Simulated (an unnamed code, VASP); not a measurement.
**SnS: VASP beside the unnamed code**

One calculation is typed for both programs; each brings its own data sets and cutoff. How far apart do they land? The cell is taken from a series of VASP runs on this material, whose earlier steps may have relaxed, scaled or displaced it; both programs get it as it stands.

Method: plane waves, with VASP 6.6.1 beside it; relaxation of cell and atoms at LDA and relaxation of cell and atoms at PBEsol with D3(BJ), in the unnamed code.

**1. Set-up**

Symmetry: Cmcm, No. 63, orthorhombic system. The conventional cell has a = 4.004 Å, b = 11.161 Å, c = 4.004 Å, α = 90.00°, β = 90.00°, γ = 90.00°. Nearest to Sn lie 5 S at 2.58 to 2.84 Å. Nearest to S lie 5 Sn at 2.58 to 2.84 Å. Farther neighbours and most contacts between anions are not listed.

Coordinates:

```cif
data_structure
_symmetry_space_group_name_H-M 'Cmcm'
_symmetry_Int_Tables_number 63
_cell_length_a 4.0040
_cell_length_b 11.1613
_cell_length_c 4.0040
_cell_angle_alpha 90.000
_cell_angle_beta 90.000
_cell_angle_gamma 90.000
_cell_volume 178.94
loop_
_atom_site_label
_atom_site_type_symbol
_atom_site_symmetry_multiplicity
_atom_site_Wyckoff_symbol
_atom_site_fract_x
_atom_site_fract_y
_atom_site_fract_z
_atom_site_occupancy
Sn1 Sn 4 c 0.00000 0.87767 0.75000 1
S1 S 4 c 0.00000 0.64694 0.75000 1
```

**2. The unnamed code: relaxation of cell and atoms, LDA**

The unnamed code runs on its default PAW (the set named soft_2) files.

The relaxed volume is the usual yardstick between codes: its relative difference is about their pressure difference at one cell divided by the bulk modulus.

Input file input.yaml:

```yaml
crystal:
  lattice:
    - [2.0019773875, -5.5806370651, 0.0]
    - [2.0019773875, 5.5806370651, 0.0]
    - [0.0, 0.0, 4.0040399602]
  atoms:
    - { symbol: Sn, position: [0.1223292961, 0.8776707039, 0.75] }
    - { symbol: Sn, position: [0.8776707039, 0.1223292961, 0.25] }
    - { symbol: S, position: [0.3530556725, 0.6469443275, 0.75] }
    - { symbol: S, position: [0.6469443275, 0.3530556725, 0.25] }
hamiltonian:
  xc: lda
  pseudopotentials: { kind: paw }
kpoints:
  mp_grid: { grid: [6, 6, 6] }
scf:
  occupations: { method: gaussian, width: 0.03 }
relax:
  f_tol: 0.01
  max_steps: 60
  cell: { stress_tol: 0.05 }
output:
  forces: true
  stress: true
```

Run with:

```
dft run input.yaml --threads 4 --pin off --max-ram 9216MiB --backend cpu --events-out ev --progress --plain --runs-dir out
```

Numbers of over 12 decimals in the logs are rounded to 6 here.

Output:

```text
Engine: dft, aarch64-unknown-linux-gnu
Pseudopotentials: kind: paw
Pseudopotential: Sn, paw, valence charge 14, recommended cutoff 420 eV (normal), Sn.paw
Pseudopotential: S, paw, valence charge 6, recommended cutoff 420 eV (normal), S.paw
Functional definition: SPW92
  exchange = slater_x
  correlation = pw_c
Crystal: 4 atoms, lattice volume = 89.469 Å³
Basis set: ecut = 420 eV, 1745 PW (Γ)
Bands: 24, of which v1, the nominal top of the filled ones, is band 20 counted from 1 (19 counted from 0)
Symmetry: 8 space group operations
Space group: Cmcm (ITA 63), of the structure as read, at distance tolerance 4.5e-5 Å
k-points: 52 of 216
Non-local potential: Sn, projectors of the file, l = 0: 2, l = 1: 2, l = 2: 2, l = 3: 2
Non-local potential: S, projectors of the file, l = 0: 2, l = 1: 2, l = 2: 2
PAW form: soft (Blöchl's): semilocal exchange-correlation on the pseudo side does not see the compensation charge
PAW frozen core: Sn, regenerated for the run's functional, and the local potential with it (the file was generated under x = pbe(κ = 0.804, μ = 0.219515), c = pbe(β = 0.066725))
PAW frozen core: S, regenerated for the run's functional, and the local potential with it (the file was generated under x = pbe(κ = 0.804, μ = 0.219515), c = pbe(β = 0.066725))
PAW one-centre angular grid: Sn, 590 points (default); XC on 64 Gauss nodes
PAW one-centre angular grid: S, 110 points (default); XC on 64 Gauss nodes
Initial density: superposition of atomic densities (neutral atoms: chi_scale 0, normalization atom), corrected by the library's trained network
Initial wavefunctions: pseudopotential atomic-orbital guess
Functional: x = slater, c = lda
SCF iter   1: F=—  HF=-13500.035623 eV  |F-HF|=—  |Δ(HF+E_count)|=         —  Δρ=6.63e-3  dr2=4.03e-2  ethr=1.77e-3  ⟨swp⟩=6.6  Hψ=6194  notcnv=0
preconditioner: auto → Resta (q_TF=auto, 2.386 Å⁻¹)  ε∞=3.3  [insulator: Δε(μ)=0.080 eV  Ē_g=16.220 eV  σ=0.030 eV  W_gap=0.94  n_scr=26 (ndim 8)  ℏωp=24.8 eV  f_vac=0.000  D(μ)=0.08/eV (n_scr^D=0)  ε∞_Penn≈3.3]
SCF iter   2: F=—  HF=-13500.020241 eV  |F-HF|=—  |Δ(HF+E_count)|=   1.54e-2  Δρ=3.12e-3  dr2=5.65e-3  ethr=1.01e-4  ⟨swp⟩=2.1  Hψ=1933  notcnv=0
SCF iter   3: F=—  HF=-13500.018058 eV  |F-HF|=—  |Δ(HF+E_count)|=   2.18e-3  Δρ=6.23e-4  dr2=3.62e-4  ethr=1.41e-5  ⟨swp⟩=2.0  Hψ=2485  notcnv=0
SCF iter   4: F=—  HF=-13500.017940 eV  |F-HF|=—  |Δ(HF+E_count)|=   1.18e-4  Δρ=2.16e-4  dr2=2.95e-5  ethr=9.04e-7  ⟨swp⟩=3.0  Hψ=2221  notcnv=0
SCF iter   5: F=—  HF=-13500.017935 eV  |F-HF|=—  |Δ(HF+E_count)|=   4.96e-6  Δρ=2.60e-5  dr2=5.66e-7  ethr=7.36e-8  ⟨swp⟩=2.5  Hψ=1734  notcnv=0
SCF iter   6: F=-13500.017935 eV  HF=-13500.017935 eV  |F-HF|=5.59e-8  |Δ(HF+E_count)|=   2.06e-9  Δρ=9.22e-6  dr2=5.44e-8  ethr=2.50e-10  ⟨swp⟩=5.1  Hψ=4953  notcnv=0
SCF 1 converged in 6 iterations: F = -13500.017935 eV  dr2 = 5.44e-8
  greatest PAW one-centre occupation: 0.993 electrons in one spin orbital (limit 2), on the Sn atom at site 1 (counted from 0), in its partial waves of l = 2
relax step   1: F+E_penalty+E_count = -13500.01793471 eV  Δ(F+E_penalty+E_count) = +0.000e0 eV  max|allowed force component| = 1.353e-2 eV/Å  Δτ_max = 0.0000 Å  P = -0.007 GPa  Ω = 89.469 Å³  (6 SCF iters, dr2 threshold 1.00e-7 eV, accepted)
[...]
relax step   2: F+E_penalty+E_count = -13500.01761742 eV  Δ(F+E_penalty+E_count) = +3.173e-4 eV  max|allowed force component| = 3.355e-2 eV/Å  Δτ_max = 0.0110 Å  P = +0.005 GPa  Ω = 89.737 Å³  energy of the carried Pulay correction = -5.909e-5 eV  (5 SCF iters, dr2 threshold 1.14e-8 eV, rejected (line search))
[...]
relax step   3: F+E_penalty+E_count = -13500.01797993 eV  Δ(F+E_penalty+E_count) = -4.522e-5 eV  max|allowed force component| = 1.631e-3 eV/Å  Δτ_max = 0.0032 Å  P = -0.005 GPa  Ω = 89.557 Å³  energy of the carried Pulay correction = -1.939e-5 eV  (7 SCF iters, accepted)
[...]
relax step   4: F+E_penalty+E_count = -13500.01800072 eV  Δ(F+E_penalty+E_count) = -2.079e-5 eV  max|allowed force component| = 1.650e-3 eV/Å  Δτ_max = 0.0000 Å  P = -0.005 GPa  Ω = 89.557 Å³  stress off target by 1.50e-2 GPa  SCF on the basis re-selected at this cell (its energy is not comparable with the rows above)  (5 SCF iters)
basis re-selected at this cell: Δ(F+E_penalty+E_count) = -2.079e-5 eV, ΔP = +0.000 GPa vs the last step (what re-selecting the basis moved, of the pressure what is left beyond the Pulay correction that the steps carried, after the strain that the cell walked since its last selection, with what the two solves' SCF thresholds leave and, on support functions, any second-order correction that the steps lacked; it is no m [...]
SCF converged after 5 iterations
Free energy (F): -13500.018001 eV
Harris-Foulkes:  -13500.018001 eV  (|F-HF|=1.46e-11)
Internal energy: -13500.017991 eV  (E = F + TS)
E sigma→0 (E₀):  -13500.017996 eV
Entropy (-TS):   -0.000010 eV (-0.003 meV/atom)
Fermi energy:    9.281578 eV
--- Per-component energies (eV) ---
  E_band       = -172.512494
  E_kinetic    = 589.070418
  E_local      = -2018.214845  (includes V_loc(G=0)·N_el)
  E_nonlocal   = 2.678170
  E_hartree    = 1170.760857
  E_xc         = -953.036135
  E_vxc        = -375.353155  (∫ρ·V_xc dr)
  E_paw        = -9121.893261  (= ΣΔE_a)
  E_vpaw       = -712.214851  (= ΣTr[D̂ρ^β])
  E_aug_tail   = 0.000002  (compensation charges beyond the density's cutoff)
  E_ewald      = -3170.539388
  E_core_change = 1.156192  (= ΣΔE_core)
  E_smearing   = -0.000010  (= −TS)
  E_closure    = 0.000000  (closes the sum)
  Σ components = -13500.018001   (vs F -13500.018001, Δ=0.00e0)
--- Forces (eV/Å), atoms counted from 1 ---
  atom   1  Sn     0.00000000     0.00090446     0.00000000
  atom   2  Sn     0.00000000    -0.00090446     0.00000000
  atom   3  S      0.00000000     0.00164981     0.00000000
  atom   4  S      0.00000000    -0.00164981     0.00000000
  max |Σ_I F_I| component: 2.17e-19 eV/Å
--- Stress (GPa, compression-positive) ---
       -0.015011       0.000000       0.000000
        0.000000       0.007371       0.000000
        0.000000       0.000000      -0.006627
  P = ⅓ Tr σ = -0.0048 GPa (-0.048 kbar)
--- Relaxed structure (3 steps of the walk, 2 accepted, 1 SCFs on fresh bases) ---
  F+E_penalty+E_count = -13500.01800072 eV   max|allowed force component| = 1.650e-3 eV/Å   (the final SCF, on the basis selected at the relaxed cell)
  cell:  # Å, volume = 89.5567 Å³
    - [2.001442, -5.587255, 0.0]
    - [2.001442, 5.587255, 0.0]
    - [0.0, 0.0, 4.004300]
  atoms:
    - { symbol: Sn, position: [0.122619, 0.877381, 0.75] }
    - { symbol: Sn, position: [0.877381, 0.122619, 0.25] }
    - { symbol: S, position: [0.353023, 0.646977, 0.75] }
    - { symbol: S, position: [0.646977, 0.353023, 0.25] }
```

Wall time 5.3 s (4 threads of Arm Neoverse V2, shared host); peak memory 0.44 GiB; 20 s of CPU time.

**3. VASP: relaxation of cell and atoms, LDA**

The same cell, functional (in two slightly different forms), mesh and smearing now go to VASP, with its own data sets and cutoff.

Lines of VASP's logs that name or quote its potential files are left out.

Input file INCAR:

```
SYSTEM = SnS
PREC = Accurate
ENCUT = 450
EDIFF = 1E-06
NELM = 100
ISMEAR = 0
SIGMA = 0.03
LREAL = .FALSE.
ALGO = Normal
GGA = CA
NBANDS = 26
LORBIT = 11
LWAVE = .FALSE.
LCHARG = .FALSE.
KPAR = 4
IBRION = 2
NSW = 50
ISIF = 3
EDIFFG = -0.004
```

Input file POSCAR:

```
SnS
1.0
    2.0019773875     -5.5806370651      0.0000000000
    2.0019773875      5.5806370651      0.0000000000
    0.0000000000      0.0000000000      4.0040399602
Sn S
2 2
Direct
    0.1223292961      0.8776707039      0.7500000000
    0.8776707039      0.1223292961      0.2500000000
    0.3530556725      0.6469443275      0.7500000000
    0.6469443275      0.3530556725      0.2500000000
```

Input file KPOINTS:

```
Automatic mesh
0
Gamma
6 6 6
0 0 0
```

The projector-augmented-wave data sets are Sn_d and S (LDA family, release 64).

Run with:

```
mpirun -np 4 vasp_std
```

Output:

```text
[banner, memory and clock lines left out]
running    4 mpi-ranks, on    1 nodes
 distrk:  each k-point on    1 cores,    4 groups
 distr:  one band on    1 cores,    1 groups

 POSCAR found type information on POSCAR SnS
 POSCAR found :  2 types and       4 ions
 LDA part: xc-table for (Slater(with rela. corr.)+CA(PZ))
 , standard interpolation
 POSCAR, INCAR and KPOINTS ok, starting setup
 FFT: planning ... GRIDC
 FFT: planning ... GRID_SOFT
 FFT: planning ... GRID
 WAVECAR not read
 entering main loop
       N       E                     dE             d eps       ncg     rms          rms(c)
DAV:   1     0.351116442743E+03    0.35112E+03   -0.18487E+04  2750   0.194E+03
DAV:   2     0.283714002053E+02   -0.32275E+03   -0.31612E+03  2760   0.473E+02
DAV:   3    -0.187251006102E+02   -0.47097E+02   -0.46278E+02  3406   0.162E+02
DAV:   4    -0.207663012090E+02   -0.20412E+01   -0.20338E+01  3146   0.356E+01
DAV:   5    -0.208263493302E+02   -0.60048E-01   -0.59998E-01  3654   0.644E+00    0.843E+00
DAV:   6    -0.202349680824E+02    0.59138E+00   -0.15198E+00  3602   0.760E+00    0.565E+00
DAV:   7    -0.202177645517E+02    0.17204E-01   -0.32030E-01  3506   0.268E+00    0.242E+00
DAV:   8    -0.202114405443E+02    0.63240E-02   -0.39449E-02  3542   0.143E+00    0.228E-01
DAV:   9    -0.202107490322E+02    0.69151E-03   -0.57345E-03  3478   0.534E-01    0.866E-02
DAV:  10    -0.202107525421E+02   -0.35099E-05   -0.45014E-04  3036   0.129E-01    0.526E-02
DAV:  11    -0.202107535793E+02   -0.10373E-05   -0.71064E-05  4142   0.565E-02    0.188E-02
DAV:  12    -0.202107528601E+02    0.71921E-06   -0.69435E-06  2692   0.153E-02
   1 F= -.20210753E+02 E0= -.20210746E+02  d E =-.202108E+02
[... from here on, the cycles between the ionic steps are left out ...]
   2 F= -.20210753E+02 E0= -.20210747E+02  d E =-.525592E-06
   3 F= -.20210760E+02 E0= -.20210754E+02  d E =-.757043E-05
   4 F= -.20210760E+02 E0= -.20210754E+02  d E =-.744472E-05
   5 F= -.20210760E+02 E0= -.20210754E+02  d E =-.755531E-05
   6 F= -.20210760E+02 E0= -.20210754E+02  d E =-.754349E-05
   7 F= -.20210760E+02 E0= -.20210754E+02  d E =-.753458E-05
   8 F= -.20210764E+02 E0= -.20210757E+02  d E =-.385748E-05
 trial-energy change:   -0.000004  1 .order   -0.000004   -0.000004   -0.000003
 step:   3.2139(harm=  3.2139)  dis= 0.00090  next Energy=   -20.210768 (dE=-0.783E-05)
 bond charge predicted
       N       E                     dE             d eps       ncg     rms          rms(c)
DAV:   1    -0.202107902011E+02   -0.25917E-04   -0.52070E-03  3502   0.437E-01    0.278E-02
DAV:   2    -0.202107777214E+02    0.12480E-04   -0.13021E-04  3640   0.111E-01    0.144E-02
DAV:   3    -0.202107701870E+02    0.75344E-05   -0.22017E-05  3540   0.527E-02    0.464E-03
DAV:   4    -0.202107700116E+02    0.17540E-06   -0.32379E-06  2324   0.142E-02
   9 F= -.20210770E+02 E0= -.20210762E+02  d E =-.961690E-05
 curvature:  -1.63 expect dE=-0.882E-05 dE for cont linesearch -0.293E-06
 trial: gam= 0.89594 g(F)=  0.143E-06 g(S)=  0.527E-05 ort = 0.943E-06 (trialstep = 0.612E+00)
 search vector abs. value=  0.111E-04
 reached required accuracy - stopping structural energy minimisation
```

Parts of OUTCAR (step 3):

```text
ion  position               nearest neighbor table
   1  0.122  0.878  0.750-   3 2.58   4 2.84   4 2.84   4 2.84   4 2.84   2 3.39   2 3.39
   2  0.878  0.122  0.250-   4 2.58   3 2.84   3 2.84   3 2.84   3 2.84   1 3.39   1 3.39
   3  0.353  0.647  0.750-   1 2.58   2 2.84   2 2.84   2 2.84   2 2.84
   4  0.647  0.353  0.250-   2 2.58   1 2.84   1 2.84   1 2.84   1 2.84

  LATTYP: Found a base centered orthorhombic cell.
 ALAT       =     4.0039547750
 B/A-ratio  =     2.7875624869
 C/A-ratio  =     1.0000212753

 Subroutine GETGRP returns: Found  8 space group operations
 (whereof  4 operations were pure point group operations)

The static configuration has the point symmetry C_2h.
 The point group associated with its full space group is D_2h.

 Found     52 irreducible k-points:

   k-points           NKPTS =     52   k-points in BZ     NKDIM =     52   number of bands    NBANDS=     26

   dimension x,y,z NGX =    42 NGY =   42 NGZ =   28
   dimension x,y,z NGXF=    84 NGYF=   84 NGZF=   56

   ENCUT  =  450.0 eV  33.07 Ry    5.75 a.u.  10.25 10.25  6.93*2*pi/ulx,y,z

   NELECT =      40.0000    total number of electrons

 k-points in reciprocal lattice and weights: Automatic mesh
   0.00000000  0.00000000  0.00000000       0.005
   0.16666667 -0.00000000  0.00000000       0.019
   0.33333333  0.00000000  0.00000000       0.019
   0.50000000 -0.00000000  0.00000000       0.009
   0.16666667  0.16666667  0.00000000       0.009
   0.33333333  0.16666667  0.00000000       0.019
   0.50000000  0.16666667  0.00000000       0.019
  -0.33333333  0.16666667  0.00000000       0.019
  -0.16666667  0.16666667  0.00000000       0.009
[...]
-0.33333333  0.33333333  0.50000000       0.009
   0.50000000  0.50000000  0.50000000       0.005

 average (electrostatic) potential at core
       1 -99.6473       2 -99.6473       3 -84.9467       4 -84.9467

 E-fermi :   7.1238

 k-point     1 :       0.0000    0.0000    0.0000
  band No.  band energies     occupation
    ...
     16       2.9470      2.00000
     17       3.3699      2.00000
     18       4.2069      2.00000
     19       4.8205      2.00000
     20       6.2685      2.00000
     21      10.3553      0.00000
     22      11.0715      0.00000
     23      11.2114      0.00000
     24      11.8476      0.00000
     25      12.5070      0.00000
    ...

 k-point     2 :       0.1667   -0.0000    0.0000
  band No.  band energies     occupation
    ...
     16       3.2039      2.00000
     17       3.8718      2.00000
     18       4.9286      2.00000
     19       5.3098      2.00000
     20       6.2332      2.00000
     21       9.3900      0.00000
     22      10.7605      0.00000
     23      10.8525      0.00000
     24      11.5459      0.00000
     25      11.7946      0.00000
    ...

 k-point     3 :       0.3333    0.0000    0.0000
  band No.  band energies     occupation
    ...
     16       3.9056      2.00000
     17       4.5139      2.00000
     18       5.0964      2.00000
     19       6.0076      2.00000
     20       6.5733      2.00000
     21       8.2660      0.00000
     22       9.0237      0.00000
     23       9.6465      0.00000
     24      10.2203      0.00000
     25      10.9330      0.00000
    ...

  Total       -0.0150931     -0.0019085     -0.0143437      0.0000000      0.0000000      0.0000000
  in kB       -0.2700236     -0.0341438     -0.2566167      0.0000000      0.0000000      0.0000000
  external PRESSURE =      -0.1869281 kB  Pullay stress =       0.0000000 kB

  energy-cutoff  :      450.00
  volume of cell :       89.55
      direct lattice vectors                 reciprocal lattice vectors
     2.002185759 -5.584123308  0.000000000     0.249727078 -0.089539570 -0.000000000
     2.002185759  5.584123308 -0.000000000     0.249727078  0.089539570  0.000000000
     0.000000000 -0.000000000  4.004947705     0.000000000  0.000000000  0.249691150

 POSITION                                       TOTAL-FORCE (eV/Angst)
 -----------------------------------------------------------------------------------
      2.00219      4.21696      3.00371         0.000000     -0.001116      0.000000
      2.00219     -4.21696      1.00124         0.000000      0.001116     -0.000000
      2.00219      1.64149      3.00371         0.000000      0.000481     -0.000000
      2.00219     -1.64149      1.00124         0.000000     -0.000481      0.000000
 -----------------------------------------------------------------------------------
    total drift:                                0.000000      0.000000     -0.000000

  FREE ENERGIE OF THE ION-ELECTRON SYSTEM (eV)
  ---------------------------------------------------
  free  energy   TOTEN  =       -20.2107700116 eV

  energy  without entropy=      -20.2107542678  energy(sigma->0) =      -20.21076214

 reached required accuracy - stopping structural energy minimisation

 total charge
# of ion       s       p       d       tot
------------------------------------------
    1        1.360   0.757  10.017  12.134
    2        1.360   0.757  10.017  12.134
    3        1.356   2.329   0.000   3.685
    4        1.356   2.329   0.000   3.685
--------------------------------------------------
tot          5.432   6.173  20.035  31.639

[... 3 further parts left out ...]
```

The run keeps the 8 symmetry operations of its start, so it cannot find a distortion of lower symmetry.

**4. Differences**

Known differences besides the potentials themselves: the two LDA forms differ slightly; both relaxations stop at a tolerance, which leaves soft axes loose, and VASP keeps its plane-wave basis; the cutoff is 420 eV in the unnamed code and 450 eV in VASP; VASP's log shows a relativistic correction to its local exchange, the unnamed code's none; the unnamed code adds a Pulay correction to the stress that steers its cell, VASP none. Total energies have different zeros and are not compared.

Compared:

```csv
quantity,unnamed code,VASP,difference
volume (Å³),89.56,89.55,+0.00 %
"edge a after relaxation, in the typed setting (Å)",5.935,5.932,+0.05 %
"edge c after relaxation, in the typed setting (Å)",4.004,4.005,-0.01 %
```

The walks stopped with 0.00 GPa left in the unnamed code and -0.02 GPa in VASP; each walk ends within a tolerance, so the volume difference is uncertain by about these residues over the bulk modulus, most in soft cells.

(Continued in part 2 of 2.)

[Lines on the potential files, build, host, timing and source positions are cut from VASP's logs without a mark.]

[Logs are printed without paths, hosts, clocks, repeated set-up lines and the standing remarks that a program may print on its own settings, such as how far it seeks lower states.]

[Hosts, paths, dates, database ids (printed as entryN), source tags and the programs' standing remarks are cut or masked in the printed files.]
